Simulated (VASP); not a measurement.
# BaTaO3 (Pm-3m) in VASP: further runs

The runs below take BaTaO3 through single point, with PBEsol+D3(BJ).

Everything below comes from runs of VASP 6.6.1. Logs are shortened: lines on timing, memory, paths and dates and some standing lists are left out, and cuts for length are marked.

## (1) The cell of the first run

The structure is cubic, space group Pm-3m (No. 221). Conventional cell: a = 4.131 Å, b = 4.131 Å, c = 4.131 Å, α = 90.00°, β = 90.00°, γ = 90.00°. Ba (site symmetry m-3m) has 12 O at 2.92 Å and 8 Ta at 3.58 Å within 3.8 Å. Within 2.7 Å of Ta (site symmetry m-3m) lie 6 O at 2.07 Å. Within 2.7 Å of O (site symmetry 4/mmm) lie 2 Ta at 2.07 Å.

## (2) Single point, PBEsol+D3(BJ)

Input file INCAR:

```
SYSTEM = BaTaO3
PREC = Accurate
ENCUT = 600
EDIFF = 1E-6
ISMEAR = 1
SIGMA = 0.15
LREAL = .FALSE.
LASPH = .TRUE.
NELM = 120
ALGO = Normal
ISIF = 2
LWAVE = .FALSE.
LCHARG = .FALSE.
GGA = PS
IVDW = 12
NBANDS = 28
GGA_COMPAT = .FALSE.
```

Input file KPOINTS:

```
regular mesh
0
G
  2 2 2
  0 0 0
```

Input file POSCAR:

```
BaTaO3
1.0
    4.1308460000      0.0000000000      0.0000000000
    0.0000000000      4.1308460000      0.0000000000
    0.0000000000      0.0000000000      4.1308460000
Ba Ta O
1 1 3
Direct
    0.0000000000      0.0000000000      0.0000000000
    0.5000000000      0.5000000000      0.5000000000
    0.0000000000      0.5000000000      0.5000000000
    0.5000000000      0.0000000000      0.5000000000
    0.5000000000      0.5000000000      0.0000000000
```

Potentials or basis: VASP PAW PBE potentials, release 64 (Ba_sv, Ta_pv, O).

The run is started by

```console
> cat potpaw_PBE.64/Ba_sv/POTCAR potpaw_PBE.64/Ta_pv/POTCAR potpaw_PBE.64/O/POTCAR > POTCAR
> mpirun -np 1 vasp_std > vasp.out
```

OUTCAR:

```text
SYSTEM = BaTaO3
   PREC = Accurate
   ENCUT = 600
   EDIFF = 1E-6
   ISMEAR = 1
   LREAL = .FALSE.
   LASPH = .TRUE.
   NELM = 120
   ISIF = 2
   GGA = PS
   IVDW = 12
 IVDW          = 12

 ion  position               nearest neighbor table
   1  0.000  0.000  0.000-   3 2.92   4 2.92   5 2.92   3 2.92   4 2.92   3 2.92   5 2.92   3 2.92
                             4 2.92   5 2.92   4 2.92   5 2.92   2 3.58   2 3.58   2 3.58   2 3.58
   2  0.500  0.500  0.500-   3 2.07   4 2.07   5 2.07   5 2.07   4 2.07   3 2.07   1 3.58   1 3.58
                             1 3.58   1 3.58   1 3.58   1 3.58   1 3.58   1 3.58
   3  0.000  0.500  0.500-   2 2.07   2 2.07   1 2.92   1 2.92   1 2.92   1 2.92
   4  0.500  0.000  0.500-   2 2.07   2 2.07   1 2.92   1 2.92   1 2.92   1 2.92
   5  0.500  0.500  0.000-   2 2.07   2 2.07   1 2.92   1 2.92   1 2.92   1 2.92

  LATTYP: Found a simple cubic cell.
 ALAT       =     4.1308460000

  Lattice vectors:

 A1 = (   4.1308460000,   0.0000000000,   0.0000000000)
 A2 = (   0.0000000000,   4.1308460000,   0.0000000000)
 A3 = (   0.0000000000,   0.0000000000,   4.1308460000)

Analysis of symmetry for initial positions (statically):
=====================================================================
 Subroutine PRICEL returns:
 Original cell was already a primitive cell.

 Routine SETGRP: Setting up the symmetry group for a
 simple cubic supercell.

 Subroutine GETGRP returns: Found 48 space group operations
 (whereof 48 operations were pure point group operations)
 out of a pool of 48 trial point group operations.

The static configuration has the point symmetry O_h .

Analysis of symmetry for dynamics (positions and initial velocities):
=====================================================================
 Subroutine PRICEL returns:
 Original cell was already a primitive cell.

 Routine SETGRP: Setting up the symmetry group for a
 simple cubic supercell.

 Subroutine GETGRP returns: Found 48 space group operations
 (whereof 48 operations were pure point group operations)
 out of a pool of 48 trial point group operations.

The dynamic configuration has the point symmetry O_h .

 Subroutine INISYM returns: Found 48 space group operations
 (whereof 48 operations are pure point group operations),
 and found     1 'primitive' translations

----------------------------------------------------------------------------------------

                                     Primitive cell

  volume of cell :      70.4883

  direct lattice vectors                    reciprocal lattice vectors
     4.130846000  0.000000000  0.000000000     0.242081162  0.000000000  0.000000000
     0.000000000  4.130846000  0.000000000     0.000000000  0.242081162  0.000000000
     0.000000000  0.000000000  4.130846000     0.000000000  0.000000000  0.242081162

  length of vectors
     4.130846000  4.130846000  4.130846000     0.242081162  0.242081162  0.242081162

  position of ions in fractional coordinates (direct lattice)
     0.000000000  0.000000000  0.000000000
     0.500000000  0.500000000  0.500000000
     0.000000000  0.500000000  0.500000000
     0.500000000  0.000000000  0.500000000
     0.500000000  0.500000000  0.000000000

  ion indices of the primitive-cell ions
   primitive index   ion index
                 1           1
                 2           2
                 3           3
                 4           4
                 5           5

----------------------------------------------------------------------------------------

 KPOINTS: regular mesh

Automatic generation of k-mesh.
 Grid dimensions read from file:
 generate k-points for:    2    2    2

 Generating k-lattice:

  Cartesian coordinates                     Fractional coordinates (reciprocal lattice)
     0.121040581  0.000000000  0.000000000     0.500000000  0.000000000  0.000000000
     0.000000000  0.121040581  0.000000000     0.000000000  0.500000000  0.000000000
     0.000000000  0.000000000  0.121040581     0.000000000  0.000000000  0.500000000

  Length of vectors
     0.121040581  0.121040581  0.121040581

  Shift w.r.t. Gamma in fractional coordinates (k-lattice)
     0.000000000  0.000000000  0.000000000

 Subroutine IBZKPT returns following result:
 ===========================================

 Found      4 irreducible k-points:

 Following reciprocal coordinates:
            Coordinates               Weight
  0.000000  0.000000  0.000000      1.000000
  0.500000  0.000000  0.000000      3.000000
  0.500000  0.500000  0.000000      3.000000
  0.500000  0.500000  0.500000      1.000000
   k-points           NKPTS =      4   k-points in BZ     NKDIM =      4   number of bands    NBANDS=     28
   number of dos      NEDOS =    301   number of ions     NIONS =      5
   total plane-waves  NPLWV =  46656
   dimension x,y,z NGX =    36 NGY =   36 NGZ =   36
   dimension x,y,z NGXF=    72 NGYF=   72 NGZF=   72
   ions per type =               1   1   3
   NGX,Y,Z   is equivalent  to a cutoff of  14.49, 14.49, 14.49 a.u.
   NGXF,Y,Z  is equivalent  to a cutoff of  28.98, 28.98, 28.98 a.u.
 SYSTEM =  BaTaO3
   PREC   = accura    normal or accurate (medium, high low for compatibility)
   ISTART =      0    job   : 0-new  1-cont  2-samecut
   ICHARG =      2    charge: 1-file 2-atom 10-const
   ISPIN  =      1    spin polarized calculation?
   LNONCOLLINEAR =      F non collinear calculations
   LSORBIT =      F    spin-orbit coupling
   LASPH  =      T    aspherical Exc in radial PAW
   ENCUT  =  600.0 eV  44.10 Ry    6.64 a.u.   8.25  8.25  8.25*2*pi/ulx,y,z
   NELM   =    120;   NELMIN=  2; NELMDL= -5     # of ELM steps
   EDIFF  = 0.1E-05   stopping-criterion for ELM
   LREAL  =      F    real-space projection
   EDIFFG = 0.1E-04   stopping-criterion for IOM
   NSW    =      0    number of steps for IOM
   IBRION =     -1    ionic relax: 0-MD 1-quasi-New 2-CG
   NFREE  =      0    steps in history (QN), initial steepest desc. (CG)
   ISIF   =      2    stress and relaxation
   ISYM   =      2    0-nonsym 1-usesym 2-fastsym
   POTIM  = 0.5000    time-step for ionic-motion
   TEBEG  =    0.0;   TEEND  =   0.0 temperature during run
   PSTRESS=    0.0 pullay stress
   NELECT =      39.0000    total number of electrons
   NUPDOWN=      -1.0000    fix difference up-down
   EMIN   =  10.00;   EMAX   =-10.00  energy-range for DOS
   EFERMI =   0.00;   METHOD = LEGACY
   ISMEAR =     1;   SIGMA  =   0.15  broadening in eV -4-tet -1-fermi 0-gaus
   EFERMI_NEDOS =   21; number of points for ismear=-14 and -15
   IALGO  =     38    algorithm
   IMIX   =      4    mixing-type and parameters
     AMIX     =   0.40;   BMIX     =  1.00
     AMIX_MAG =   1.60;   BMIX_MAG =  1.00
  volume/ion in A,a.u.               =      14.10        95.14
  Fermi-wavevector in a.u.,A,eV,Ry     =   1.343973  2.539742 24.575723  1.806265
  Thomas-Fermi vector in A             =   2.472004
   LORBIT       =      0    0 simple, 1 ext, 2 COOP (PROOUT), +10 PAW based schemes
   GGA     = PS    functional components
   LHFCALC =     F    Hartree Fock is set to
   AEXX    =    0.0000 exact exchange contribution
   IVDW    =    12    specifies the selected vdW correction
   LEPSILON=     F    determine dielectric tensor
   LRPA    =     F    only Hartree local field effects (RPA)
 non-spin polarized calculation
 Methfessel and Paxton  Order N= 1 SIGMA  =   0.15
  energy-cutoff  :      600.00
  volume of cell :       70.49
 maximum number of plane-waves:      2373
 NGX is ok and might be reduce to    36
   NGX = 17   NGY = 17   NGZ = 17

 number of electron      38.9999986 magnetization

 Free energy of the ion-electron system (eV)
  ---------------------------------------------------
  ext. energy  EPLUGINS =         0.00000000
  ---------------------------------------------------
  free energy    TOTEN  =       -44.87286781 eV

  energy without entropy =      -44.86043160  energy(sigma->0) =      -44.86872241

 E-fermi :   5.0697     XC(G=0): -11.3436

 val. band max:        4.7524667988   @ k =   0.0000   0.0000   0.0000
 cond. band min:       5.1009243478   @ k =   0.5000   0.0000   0.0000
 fundamental gap:      0.3484575490
 Fermi energy:         5.0696830580

 k-point     1 :       0.0000    0.0000    0.0000
  band No.  band energies     occupation
      1     -30.6263      2.00000
      2     -30.6263      2.00000
      3     -30.6263      2.00000
      4     -22.5158      2.00000
      5     -14.5112      2.00000
      6     -13.9115      2.00000
[... 20 lines left out ...]
     27       9.1492      0.00000
     28      11.1380      0.00000

 k-point     2 :       0.5000    0.0000    0.0000
  band No.  band energies     occupation
      1     -30.6936      2.00000
      2     -30.6238      2.00000
      3     -30.6238      2.00000
      4     -22.4321      2.00000
      5     -14.6262      2.00000
      6     -13.8841      2.00000
[... 20 lines left out ...]
     27      10.3164      0.00000
     28      11.2732      0.00000

 k-point     3 :       0.5000    0.5000    0.0000
  band No.  band energies     occupation
      1     -30.6897      2.00000
      2     -30.6897      2.00000
      3     -30.6214      2.00000
      4     -22.3847      2.00000
      5     -14.1696      2.00000
      6     -13.4280      2.00000
[... 20 lines left out ...]
     27      11.9526      0.00000
     28      12.6061      0.00000

 k-point     4 :       0.5000    0.5000    0.5000
  band No.  band energies     occupation
      1     -30.6868      2.00000
      2     -30.6868      2.00000
      3     -30.6868      2.00000
      4     -22.3386      2.00000
      5     -13.2996      2.00000
      6     -13.2996      2.00000
[... 20 lines left out ...]
     27      12.0484      0.00000
     28      13.4151      0.00000

------------------------ aborting loop because EDIFF is reached ----------------------------------------

 Edisp (eV)   -1.31250

 E8    (eV) :    -0.9300

  FORCE on cell =-STRESS in cart. coord.  units (eV):
  Direction    XX          YY          ZZ          XY          YZ          ZX
  --------------------------------------------------------------------------------------
  -------------------------------------------------------------------------------------
  Total      -4.24407    -4.24407    -4.24407    -0.00000    -0.00000     0.00000
  in kB     -96.46649   -96.46649   -96.46649    -0.00000    -0.00000     0.00000
  external pressure =      -96.47 kB  Pullay stress =        0.00 kB

 VOLUME and BASIS-vectors are now :
 -----------------------------------------------------------------------------
  energy-cutoff  :      600.00
  volume of cell :       70.49
      direct lattice vectors                 reciprocal lattice vectors
     4.130846000  0.000000000  0.000000000     0.242081162  0.000000000  0.000000000
     0.000000000  4.130846000  0.000000000     0.000000000  0.242081162  0.000000000
     0.000000000  0.000000000  4.130846000     0.000000000  0.000000000  0.242081162

 POSITION                                       TOTAL-FORCE (eV/Angst)
 -----------------------------------------------------------------------------------
      0.00000      0.00000      0.00000         0.000000      0.000000      0.000000
      2.06542      2.06542      2.06542         0.000000      0.000000      0.000000
      0.00000      2.06542      2.06542         0.000000      0.000000      0.000000
      2.06542      0.00000      2.06542         0.000000      0.000000      0.000000
      2.06542      2.06542      0.00000         0.000000      0.000000      0.000000
 -----------------------------------------------------------------------------------
    total drift:                                0.000000      0.000000      0.000000

  FREE ENERGIE OF THE ION-ELECTRON SYSTEM (eV)
  ---------------------------------------------------
  free  energy   TOTEN  =       -46.1853630335 eV

  energy  without entropy=      -46.1729268185  energy(sigma->0) =      -46.18121763
```

Run time: 12 s. Hardware: 1 thread of Intel Xeon Platinum 8375C at 2.90GHz (Ice Lake), shared host; peak memory 0.21 GiB.

Results:

```
Free energy                : -46.1854 eV
Pressure                   : -9.6 GPa
Band gap on the k mesh     : zero (an odd number of electrons rules out a gap without spin polarisation)
Dispersion energy per atom : -0.263 eV
```

Levels at points of the mesh, in eV from the Fermi level:
```tsv
k point	band 17	band 18	band 19	band 20	band 21	band 22
(0.00, 0.00, 0.00)	-3.06	-3.06	-3.06	-0.32	-0.32	-0.32
(0.50, 0.00, 0.00)	-4.53	-3.48	-3.48	0.03	2.38	2.38
(0.50, 0.50, 0.00)	-3.70	-3.70	-2.86	2.40	2.40	3.30
(0.50, 0.50, 0.50)	-2.78	-2.78	-2.78	3.45	3.45	3.45
```

Caveat: the k points lie up to 0.76 Å⁻¹ apart, too coarse for converged energies and pressures of a metal; three body term missing; the PAW data sets were made with another functional, which shifts forces and pressure a little; spin-orbit coupling is left out, which moves the levels of the heavy elements; an odd number of electrons without spin polarisation forces a metal; a magnetic or distorted state may lie lower.

## (3) Single point, PBEsol+D3(BJ)

Input file INCAR:

```
ALGO     = Normal         # electronic algorithm
EDIFF    = 1E-6           # SCF threshold, eV
ENCUT    = 600            # plane-wave cutoff, eV
GGA      = PS             # functional
GGA_COMPAT= F            
ISIF     = 2              # what is computed and relaxed
ISMEAR   = 1              # smearing method
IVDW     = 12             # dispersion correction
LASPH    = T              # aspherical terms in the spheres
LCHARG   = F              # write CHGCAR
LREAL    = F              # projectors in reciprocal space
LWAVE    = F              # write WAVECAR
NBANDS   = 28             # bands
NELM     = 120            # most SCF steps
PREC     = Accurate       # precision mode
SIGMA    = 0.15           # smearing width, eV
```

Input file KPOINTS:

```
k-points
0
Gamma
  3 3 3
```

POSCAR is that of step 2.

Potentials or basis: VASP PAW PBE potentials, release 64 (Ba_sv, Ta_pv, O).

The run is started by

```console
> cat potpaw_PBE.64/Ba_sv/POTCAR potpaw_PBE.64/Ta_pv/POTCAR potpaw_PBE.64/O/POTCAR > POTCAR
> mpirun -np 1 vasp_std > vasp.out
```

Wall time 11 s (1 thread of Intel Xeon Platinum 8375C at 2.90GHz (Ice Lake), shared host); peak memory 0.21 GiB.

The run converged. Its results:

```
Free energy                : -46.2224 eV
Pressure                   : -9.1 GPa
Band gap on the k mesh     : zero (an odd number of electrons rules out a gap without spin polarisation)
Dispersion energy per atom : -0.263 eV
```

Levels at points of the mesh, in eV from the Fermi level:
```tsv
k point	band 17	band 18	band 19	band 20	band 21	band 22
(0.00, 0.00, 0.00)	-4.88	-4.88	-4.88	-1.97	-1.97	-1.97
```

Caveat: the k points lie up to 0.51 Å⁻¹ apart, too coarse for converged energies and pressures of a metal; three body term missing; the PAW data sets were made with another functional, which shifts forces and pressure a little; spin-orbit coupling is left out, which moves the levels of the heavy elements; an odd number of electrons without spin polarisation forces a metal; a magnetic or distorted state may lie lower.

(Continued in part 2 of 3.)
